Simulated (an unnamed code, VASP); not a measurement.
# BN: VASP beside the unnamed code, part 3 of 3

Aim: how closely do two programs agree when they are given the same cell, functional and k mesh? The cell is taken from a series of runs on this material, whose earlier steps may have relaxed, scaled, displaced or heated it; both programs get it as it stands.

VASP 6.6.1 and the unnamed code.

So far: VASP: zone-centre phonons, PBEsol with D3(BJ), pair 1; the unnamed code: zone-centre phonons, PBEsol with D3(BJ), pair 1; Comparison; the unnamed code: zone-centre phonons, PBEsol with D3(BJ), pair 2; VASP: zone-centre phonons, PBEsol with D3(BJ), pair 2; Side by side.

## 8. The unnamed code: zone-centre phonons, PBEsol with D3(BJ), pair 3

Level of this step: the unnamed code beside VASP: Kohn-Sham DFT, plane waves, PBEsol with D3(BJ) (unnamed code).

Second derivatives magnify differences that forces hide, and they need a tight electronic threshold. The cell compared in this pair holds 32.62 Å³, against 31.93 Å³ for the pair before.

The cell is taken from a series of runs on this material, whose earlier steps may have relaxed, scaled, displaced or heated it; both programs get it as it stands.

Input file input.yaml:

```yaml
crystal:
  lattice:
    - [2.4946235281, 0.0, 0.0]
    - [-1.247311764, 2.1604073482, 0.0]
    - [0.0, 0.0, 6.0533762177]
  atoms:
    - { symbol: B, position: [0.3333333333, 0.6666666667, 0.25] }
    - { symbol: B, position: [0.6666666667, 0.3333333333, 0.75] }
    - { symbol: "N", position: [0.3333333333, 0.6666666667, 0.75] }
    - { symbol: "N", position: [0.6666666667, 0.3333333333, 0.25] }
kpoints:
  mp_grid: { grid: [12, 12, 4] }
hamiltonian:
  xc: pbesol
  dispersion: d3bj
  pseudopotentials: { kind: paw, paw: { folder: soft_1 }, xc_functional: pbe }
scf:
  occupations: { method: fixed }
output:
  eigenvalues: true
phonons:
  method: dfpt
  dielectric: true
  rigid_motions: translations
```

Run with:

```sh
$ dft run input.yaml --threads 4 --pin off --max-ram 16384MiB --backend cpu --events-out ev --progress --plain --runs-dir out
```

Numbers of over 12 decimals in the logs are rounded to 6 here.

What it wrote:

```text
[...]
Crystal: 4 atoms, lattice volume = 32.624 Å³
Basis set: ecut = 420 eV, 603 PW (Γ), exchange–correlation on 36×36×96 points (8 copies of the dense FFT grid, shifted against one another)
Bands: 12, of which v1, the nominal top of the filled ones, is band 8 counted from 1 (7 counted from 0)
Symmetry: 24 space group operations
k-points: 164 of 576 (irreducible under 2 space group operations, time reversal used)
[...]
optical modes at Γ + LO–TO along q̂ = [1.0000, 0.0000, 0.0000]:
      ω (cm⁻¹)  modes    IR ((D/Å)²/amu)
[...]
optical modes at Γ + LO–TO along q̂ = [0.0000, 1.0000, 0.0000]:
      ω (cm⁻¹)  modes    IR ((D/Å)²/amu)
[...]
optical modes at Γ + LO–TO along q̂ = [0.0000, 0.0000, 1.0000]:
      ω (cm⁻¹)  modes    IR ((D/Å)²/amu)
[...]
786.43      1             0.0000
        802.54      1             7.5703
       1381.04      2           111.7216
       1381.99      2             0.0000
[key lines of the parts left out:]
SCF converged after 9 iterations
Free energy (F): -1067.958849 eV
Fermi energy:    5.829451 eV
```

The job ended after 17 s (4 threads of Arm Neoverse V2, shared host; peak memory 0.54 GiB).

## 9. VASP: zone-centre phonons, PBEsol with D3(BJ), pair 3

The same cell, functional and mesh now go to VASP, with its own data sets.

Input file INCAR:

```
SYSTEM = BN
PREC = Accurate
ENCUT = 600
EDIFF = 1E-08
NELM = 120
ISMEAR = 0
SIGMA = 0.01
LREAL = .FALSE.
ALGO = Normal
GGA = PS
IVDW = 12
NBANDS = 14
LORBIT = 11
LWAVE = .FALSE.
LCHARG = .FALSE.
ISIF = 2
IBRION = 6
NFREE = 2
POTIM = 0.015
NSW = 1
LASPH = .TRUE.
GGA_COMPAT = .FALSE.
EFERMI = MIDGAP
KPAR = 2
```

Input file POSCAR:

```
BN
1.0
    2.4946235281      0.0000000000      0.0000000000
   -1.2473117640      2.1604073482      0.0000000000
    0.0000000000      0.0000000000      6.0533762177
B N
2 2
Direct
    0.3333333333      0.6666666667      0.2500000000
    0.6666666667      0.3333333333      0.7500000000
    0.3333333333      0.6666666667      0.7500000000
    0.6666666667      0.3333333333      0.2500000000
```

Input file KPOINTS:

```
Automatic mesh
0
Gamma
12 12 4
0 0 0
```

Potentials, in the order of the species: B and N (PBE family, release 64).

Run with:

```sh
$ mpirun -np 2 vasp_std
```

What it wrote:

```text
[... set-up lines as in an earlier step ...]
 entering main loop
       N       E                     dE             d eps       ncg     rms          rms(c)
DAV:   1     0.612575585863E+02    0.61258E+02   -0.90077E+03  1596   0.120E+03
DAV:   2    -0.357949509089E+02   -0.97053E+02   -0.86075E+02  2198   0.272E+02
DAV:   3    -0.398626338921E+02   -0.40677E+01   -0.40403E+01  2142   0.566E+01
DAV:   4    -0.398913751619E+02   -0.28741E-01   -0.28738E-01  1800   0.493E+00
[...]
DAV:  13    -0.365170276927E+02   -0.20824E-07   -0.48333E-07  2076   0.562E-03    0.590E-04
DAV:  14    -0.365170277228E+02   -0.30049E-07   -0.39989E-08  1752   0.155E-03    0.131E-04
DAV:  15    -0.365170277220E+02    0.73032E-09   -0.16844E-09  1320   0.325E-04
   1 F= -.36963107E+02 E0= -.36963107E+02  d E =0.000000E+00
[... from here on, the cycles between the ionic steps are left out ...]
   2 F= -.36958289E+02 E0= -.36958289E+02  d E =0.000000E+00
   3 F= -.36958289E+02 E0= -.36958289E+02  d E =0.000000E+00
   4 F= -.36961691E+02 E0= -.36961691E+02  d E =0.000000E+00
   5 F= -.36961691E+02 E0= -.36961691E+02  d E =0.000000E+00
   6 F= -.36958268E+02 E0= -.36958268E+02  d E =0.000000E+00
   7 F= -.36958268E+02 E0= -.36958268E+02  d E =0.000000E+00
   8 F= -.36961625E+02 E0= -.36961625E+02  d E =0.000000E+00
   9 F= -.36961625E+02 E0= -.36961625E+02  d E =0.000000E+00
 Finite differences progress:
  Degree of freedom:   4/  4
  Displacement:        2/  2
  Total:               8/  8
```

Hardware: 2 MPI ranks of Intel Xeon Platinum 8375C at 2.90GHz (Ice Lake), shared host.

Parts of OUTCAR (step 9):

```text
 Edisp (eV)   -0.44608

 Edisp (eV)   -0.44608

  Total       0.67178     0.67178     0.47171     0.00000    -0.00000     0.00000
  in kB      32.99136    32.99136    23.16560     0.00000    -0.00000     0.00000
  external pressure =       29.72 kB  Pullay stress =        0.00 kB

 POSITION                                       TOTAL-FORCE (eV/Angst)
 -----------------------------------------------------------------------------------
     -0.00000      1.44027      1.51334        -0.000000      0.000000      0.015995
      1.24731      0.72014      4.54003         0.000000     -0.000000     -0.182254
     -0.00000      1.44027      4.52503         0.000000      0.000000      0.197519
      1.24731      0.72014      1.51334         0.000000      0.000000     -0.031260
 -----------------------------------------------------------------------------------
    total drift:                                0.000000      0.000000      0.000102

  FREE ENERGIE OF THE ION-ELECTRON SYSTEM (eV)
  ---------------------------------------------------
  free  energy   TOTEN  =       -36.9616249833 eV

  energy  without entropy=      -36.9616249833  energy(sigma->0) =      -36.96162498

[... 1 part as in an earlier step ...]

[... 2 further parts left out ...]
[key lines of the parts left out:]
E-fermi :   5.1073
```

Levels, forces or a CONTCAR printed for this step are those of its last displaced cell, not of the structure at rest.

## 10. Differences

The two programs side by side:

```
                  quantity  unnamed   VASP  difference
optical mode 1 to 2 (cm⁻¹)    71.7    70.8     +1.37 %
     optical mode 3 (cm⁻¹)   178.2   178.4     -0.08 %
     optical mode 4 (cm⁻¹)   702.9   702.8     +0.01 %
     optical mode 5 (cm⁻¹)   786.4   786.7     -0.03 %
optical mode 6 to 7 (cm⁻¹)  1381.0  1381.8     -0.05 %
optical mode 8 to 9 (cm⁻¹)  1382.0  1382.7     -0.05 %
```

Modes are paired by rising frequency, not by their patterns, so a pair may set unlike modes beside each other; they are those without the splitting of longitudinal modes.

## 11. Summary of results

```json
{
 "r.m.s. difference of the optical zone-centre modes, each program's sorted by frequency (zone-centre phonons, PBEsol with D3(BJ), pair 1)": "0.47 cm⁻¹",
 "difference in optical mode 1 to 2 (zone-centre phonons, PBEsol with D3(BJ), pair 1)": "+0.5 %",
 "r.m.s. difference of the optical zone-centre modes, each program's sorted by frequency (zone-centre phonons, PBEsol with D3(BJ), pair 2)": "0.58 cm⁻¹",
 "difference in optical mode 1 to 2 (zone-centre phonons, PBEsol with D3(BJ), pair 2)": "+1.0 %",
 "r.m.s. difference of the optical zone-centre modes, each program's sorted by frequency (zone-centre phonons, PBEsol with D3(BJ), pair 3)": "0.68 cm⁻¹",
 "difference in optical mode 1 to 2 (zone-centre phonons, PBEsol with D3(BJ), pair 3)": "+1.4 %"
}
```

The r.m.s. difference of the optical zone-centre modes, each program's sorted by frequency is 0.47 cm⁻¹ (zone-centre phonons, PBEsol with D3(BJ), pair 1). Among the rows given in per cent, the largest difference of the zone-centre phonons, PBEsol with D3(BJ), pair 1 pair is in optical mode 1 to 2, +0.5 %. Among the rows given in per cent, the largest difference of the zone-centre phonons, PBEsol with D3(BJ), pair 2 pair is in optical mode 1 to 2, +1.0 %. Among the rows given in per cent, the largest difference of the zone-centre phonons, PBEsol with D3(BJ), pair 3 pair is in optical mode 1 to 2, +1.4 %. 2 further pairs of this series are not shown here. Such differences can come from data sets, numerical settings and the points named under the comparisons, not from the functional's error against experiment.

[Lines on the potential files, build, host, timing and source positions are cut from VASP's logs without a mark.]

[Logs are printed without paths, hosts, clocks, repeated set-up lines and the standing remarks that a program may print on its own settings, such as how far it seeks lower states.]

[Hosts, paths, dates, database ids (printed as entryN), source tags and the programs' standing remarks are cut or masked in the printed files.]

[VASP runs that did not converge can be left out without a line of their own.]
